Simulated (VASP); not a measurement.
# YF3 (Pnma) in VASP: single point with PBEsol

Aim: the single point of YF3 with PBEsol.

All numbers are computed with VASP 6.6.1; they aren't measurements. Logs are shortened: lines on timing, memory, paths and dates and some standing lists are left out, and cuts for length are marked.

### 1 The cell of the first run

It takes space group Pnma (No. 62, orthorhombic). Conventional cell: a = 6.331 Å, b = 6.839 Å, c = 4.369 Å, α = 90.00°, β = 90.00°, γ = 90.00°. Within 3.0 Å of Y (site symmetry m) lie 9 F at 2.28 to 2.51 Å. F (site symmetry 1) has 3 Y at 2.28 to 2.30 Å and 9 F at 2.50 to 2.92 Å within 3.0 Å. F (site symmetry m) has 3 Y at 2.28 to 2.51 Å and 10 F at 2.57 to 2.92 Å within 3.0 Å.

### 2 Single point, PBEsol

INCAR reads:

```
SYSTEM = YF3
  PREC = Accurate
  ENCUT = 520
  EDIFF = 1E-7
  ISMEAR = 0
  SIGMA = 0.02
  LREAL = Auto
  LASPH = .True.
  NELM = 60
  ALGO = Normal
  ISIF = 2
  LWAVE = .False.
  LCHARG = .True.
  GGA = PS
  LELF = .True.
  LVHAR = .True.
  NBANDS = 78
```

KPOINTS reads:

```
Automatic mesh
0
Gamma
  4 4 6
  0 0 0
```

POSCAR reads:

```
YF3
1.0
    6.3309041393      0.0000000000      0.0000000000
    0.0000000000      6.8393605059      0.0000000000
    0.0000000000      0.0000000000      4.3691678431
Y F
4 12
Direct
    0.6309004885      0.7500000000      0.9386642966
    0.8690995115      0.2500000000      0.4386642966
    0.1309004885      0.7500000000      0.5613357034
    0.3690995115      0.2500000000      0.0613357034
    0.1650600539      0.4368585694      0.3780006583
    0.3349399461      0.5631414306      0.8780006583
    0.6650600539      0.0631414306      0.1219993417
    0.8349399461      0.9368585694      0.6219993417
    0.5231085767      0.2500000000      0.5894631868
    0.9768914233      0.7500000000      0.0894631868
    0.0231085767      0.2500000000      0.9105368132
    0.4768914233      0.7500000000      0.4105368132
    0.1650600539      0.0631414306      0.3780006583
    0.3349399461      0.9368585694      0.8780006583
    0.6650600539      0.4368585694      0.1219993417
    0.8349399461      0.5631414306      0.6219993417
```

Potentials or basis: VASP PAW PBE potentials, release 64 (Y_sv, F).

Run with:

```sh
cat potpaw_PBE.64/Y_sv/POTCAR potpaw_PBE.64/F/POTCAR > POTCAR
mpirun -np 1 vasp_std > vasp.out
```

OUTCAR:

```text
SYSTEM = YF3
   PREC = Accurate
   ENCUT = 520
   EDIFF = 1E-7
   ISMEAR = 0
   LREAL = Auto
   LASPH = .True.
   NELM = 60
   ISIF = 2
   GGA = PS

 ion  position               nearest neighbor table
   1  0.631  0.750  0.939-  12 2.28   6 2.28  14 2.28   8 2.28  16 2.28  10 2.29  15 2.30   7 2.30
                            12 2.51   3 3.57   3 3.57   4 3.84   4 3.84   3 4.17   3 4.17   2 4.33
   2  0.869  0.250  0.439-  11 2.28   5 2.28  13 2.28   7 2.28  15 2.28   9 2.29   8 2.30  16 2.30
                            11 2.51   4 3.57   4 3.57   3 3.84   3 3.84   4 4.17   4 4.17   1 4.33
   3  0.131  0.750  0.561-  10 2.28   8 2.28  16 2.28  14 2.28   6 2.28  12 2.29   5 2.30  13 2.30
                            10 2.51   1 3.57   1 3.57   2 3.84   2 3.84   1 4.17   1 4.17   4 4.33
   4  0.369  0.250  0.061-   9 2.28   7 2.28  15 2.28  13 2.28   5 2.28  11 2.29  14 2.30   6 2.30
                             9 2.51   2 3.57   2 3.57   1 3.84   1 3.84   2 4.17   2 4.17   3 4.33
   5  0.165  0.437  0.378-   2 2.28   4 2.28   3 2.30
   6  0.335  0.563  0.878-   1 2.28   3 2.28   4 2.30
   7  0.665  0.063  0.122-   4 2.28   2 2.28   1 2.30
   8  0.835  0.937  0.622-   3 2.28   1 2.28   2 2.30
   9  0.523  0.250  0.589-   4 2.28   2 2.29   4 2.51
  10  0.977  0.750  0.089-   3 2.28   1 2.29   3 2.51
  11  0.023  0.250  0.911-   2 2.28   4 2.29   2 2.51
  12  0.477  0.750  0.411-   1 2.28   3 2.29   1 2.51
  13  0.165  0.063  0.378-   2 2.28   4 2.28   3 2.30
  14  0.335  0.937  0.878-   1 2.28   3 2.28   4 2.30
  15  0.665  0.437  0.122-   4 2.28   2 2.28   1 2.30
  16  0.835  0.563  0.622-   3 2.28   1 2.28   2 2.30

  LATTYP: Found a simple orthorhombic cell.
 ALAT       =     4.3691678431
 B/A-ratio  =     1.4489954075
 C/A-ratio  =     1.5653691393

  Lattice vectors:

 A1 = (   0.0000000000,   0.0000000000,   4.3691678431)
 A2 = (   6.3309041393,   0.0000000000,   0.0000000000)
 A3 = (   0.0000000000,   6.8393605059,   0.0000000000)

Analysis of symmetry for initial positions (statically):
=====================================================================
 Subroutine PRICEL returns:
 Original cell was already a primitive cell.

 Routine SETGRP: Setting up the symmetry group for a
 simple orthorhombic supercell.

 Subroutine GETGRP returns: Found  8 space group operations
 (whereof  2 operations were pure point group operations)
 out of a pool of  8 trial point group operations.

The static configuration has the point symmetry S_2 .
 The point group associated with its full space group is D_2h.

Analysis of symmetry for dynamics (positions and initial velocities):
=====================================================================
 Subroutine PRICEL returns:
 Original cell was already a primitive cell.

[... 148 lines left out ...]
   NUPDOWN=      -1.0000    fix difference up-down
   EMIN   =  10.00;   EMAX   =-10.00  energy-range for DOS
   EFERMI =   0.00;   METHOD = LEGACY
   ISMEAR =     0;   SIGMA  =   0.02  broadening in eV -4-tet -1-fermi 0-gaus
   EFERMI_NEDOS =   21; number of points for ismear=-14 and -15
   IALGO  =     38    algorithm
   IMIX   =      4    mixing-type and parameters
     AMIX     =   0.40;   BMIX     =  1.00
     AMIX_MAG =   1.60;   BMIX_MAG =  1.00
  volume/ion in A,a.u.               =      11.82        79.79
  Fermi-wavevector in a.u.,A,eV,Ry     =   1.437203  2.715920 28.103554  2.065553
  Thomas-Fermi vector in A             =   2.556307
   LORBIT       =      0    0 simple, 1 ext, 2 COOP (PROOUT), +10 PAW based schemes
   GGA     = PS    functional components
   LHFCALC =     F    Hartree Fock is set to
   AEXX    =    0.0000 exact exchange contribution
   IVDW    =     0    specifies the selected vdW correction
   LEPSILON=     F    determine dielectric tensor
   LRPA    =     F    only Hartree local field effects (RPA)
 non-spin polarized calculation
 Gauss-broadening in eV      SIGMA  =   0.02
  energy-cutoff  :      520.00
  volume of cell :      189.18
 maximum number of plane-waves:      5128
 NGX is ok and might be reduce to    48
   NGX = 23   NGY = 25   NGZ = 17

 number of electron     128.0000011 magnetization

 Free energy of the ion-electron system (eV)
  ---------------------------------------------------
  ext. energy  EPLUGINS =         0.00000000
  ---------------------------------------------------
  free energy    TOTEN  =      -117.34445202 eV

  energy without entropy =     -117.34445202  energy(sigma->0) =     -117.34445202

 E-fermi :  -0.1935     XC(G=0): -10.9227

 val. band max:       -0.3839536806   @ k =   0.0000   0.0000   0.5000
 cond. band min:       7.4809292034   @ k =   0.0000   0.0000   0.5000
 fundamental gap:      7.8648828840
 Fermi energy:        -0.1934980296

 k-point     1 :       0.0000    0.0000    0.0000
  band No.  band energies     occupation
      1     -38.9681      2.00000
      2     -38.9371      2.00000
      3     -38.9105      2.00000
      4     -38.9019      2.00000
      5     -21.9017      2.00000
      6     -21.7443      2.00000
[... 1885 lines left out ...]
     75       8.9901      0.00000
     76       8.9901      0.00000

 [... further k-points ...]

 [bands above 76 left out]

------------------------ aborting loop because EDIFF is reached ----------------------------------------

  FORCE on cell =-STRESS in cart. coord.  units (eV):
  Direction    XX          YY          ZZ          XY          YZ          ZX
  --------------------------------------------------------------------------------------
  -------------------------------------------------------------------------------------
  Total       -0.2119556     -0.3147251     -0.3324779      0.0000000      0.0000000      0.0000000
  in kB       -1.7950457     -2.6653976     -2.8157458      0.0000000      0.0000000      0.0000000
  external PRESSURE =      -2.4253964 kB  Pullay stress =       0.0000000 kB

 VOLUME and BASIS-vectors are now :
 -----------------------------------------------------------------------------
  energy-cutoff  :      520.00
  volume of cell :      189.18
      direct lattice vectors                 reciprocal lattice vectors
     6.330904139  0.000000000  0.000000000     0.157955322  0.000000000  0.000000000
     0.000000000  6.839360506  0.000000000     0.000000000  0.146212500  0.000000000
     0.000000000  0.000000000  4.369167843     0.000000000  0.000000000  0.228876536

 POSITION                                       TOTAL-FORCE (eV/Angst)
 -----------------------------------------------------------------------------------
      3.99417      5.12952      4.10118         0.006460     -0.000000      0.001559
      5.50219      1.70984      1.91660        -0.006460     -0.000000      0.001559
      0.82872      5.12952      2.45257         0.006460     -0.000000     -0.001559
      2.33673      1.70984      0.26799        -0.006460     -0.000000     -0.001559
      1.04498      2.98783      1.65155         0.001211      0.004009      0.001668
      2.12047      3.85153      3.83613        -0.001211     -0.004009      0.001668
[... 8 lines left out ...]
      4.21043      2.98783      0.53304         0.001211      0.004009     -0.001668
      5.28592      3.85153      2.71762        -0.001211     -0.004009     -0.001668
 -----------------------------------------------------------------------------------
    total drift:                                0.000000      0.000000      0.000000

  FREE ENERGIE OF THE ION-ELECTRON SYSTEM (eV)
  ---------------------------------------------------
  free  energy   TOTEN  =      -117.3444520231 eV

  energy  without entropy=     -117.3444520231  energy(sigma->0) =     -117.34445202
```

OSZICAR:

```text
N       E                     dE             d eps       ncg     rms          rms(c)
DAV:   1     0.103683214752E+04    0.10368E+04   -0.73384E+04  5688   0.169E+03
DAV:   2    -0.513334849837E+02   -0.10882E+04   -0.10553E+04  6714   0.437E+02
DAV:   3    -0.123530189072E+03   -0.72197E+02   -0.71902E+02  6794   0.108E+02
DAV:   4    -0.128710146671E+03   -0.51800E+01   -0.51747E+01  9216   0.187E+01
DAV:   5    -0.128782079859E+03   -0.71933E-01   -0.71917E-01  6736   0.284E+00    0.611E+01
DAV:   6    -0.117658200042E+03    0.11124E+02   -0.43670E+01  6320   0.260E+01    0.528E+01
DAV:   7    -0.117392518660E+03    0.26568E+00   -0.51579E+00  8416   0.723E+00    0.317E+01
DAV:   8    -0.117371162476E+03    0.21356E-01   -0.87892E-01  6514   0.435E+00    0.358E+00
DAV:   9    -0.117344553675E+03    0.26609E-01   -0.30057E-01  6648   0.219E+00    0.113E+00
DAV:  10    -0.117344017164E+03    0.53651E-03   -0.21992E-02  6826   0.672E-01    0.376E-01
DAV:  11    -0.117344685146E+03   -0.66798E-03   -0.30820E-03  6616   0.258E-01    0.251E-01
DAV:  12    -0.117344466609E+03    0.21854E-03   -0.14146E-03  6810   0.183E-01    0.567E-02
DAV:  13    -0.117344448958E+03    0.17651E-04   -0.44765E-04  6728   0.108E-01    0.449E-02
DAV:  14    -0.117344452312E+03   -0.33541E-05   -0.33603E-05  7664   0.313E-02    0.291E-02
DAV:  15    -0.117344452228E+03    0.84161E-07   -0.75433E-06  6520   0.119E-02    0.256E-02
DAV:  16    -0.117344451687E+03    0.54069E-06   -0.74867E-06  6880   0.133E-02    0.290E-03
DAV:  17    -0.117344451960E+03   -0.27287E-06   -0.10347E-06  6392   0.406E-03    0.124E-03
DAV:  18    -0.117344452023E+03   -0.62892E-07   -0.79662E-08  3800   0.144E-03
   1 F= -.11734445E+03 E0= -.11734445E+03  d E =-.972985E-43
```

Wall time 14 min (1 thread of Intel Xeon Platinum 8375C at 2.90GHz (Ice Lake), shared host); peak memory 0.48 GiB.

Results:

| Quantity | Value |
| --- | --- |
| Free energy | -117.3445 eV |
| Pressure | -0.2 GPa |
| Largest force | 0.007 eV/Å |
| Band gap on the k mesh | 7.86 eV, direct |

Forces on the atoms (eV/Å):
```
Y    0.006  0.000  0.002
Y   -0.006  0.000  0.002
Y    0.006  0.000 -0.002
Y   -0.006  0.000 -0.002
F    0.001  0.004  0.002
F   -0.001 -0.004  0.002
F    0.001 -0.004 -0.002
F   -0.001  0.004 -0.002
F    0.000  0.000 -0.003
F    0.000  0.000 -0.003
F    0.000  0.000  0.003
F    0.000  0.000  0.003
F    0.001 -0.004  0.002
F   -0.001  0.004  0.002
F    0.001  0.004 -0.002
F   -0.001 -0.004 -0.002
```

Caveat: the PAW data sets were made with another functional, which shifts forces and pressure a little. A k mesh can miss the band edges.
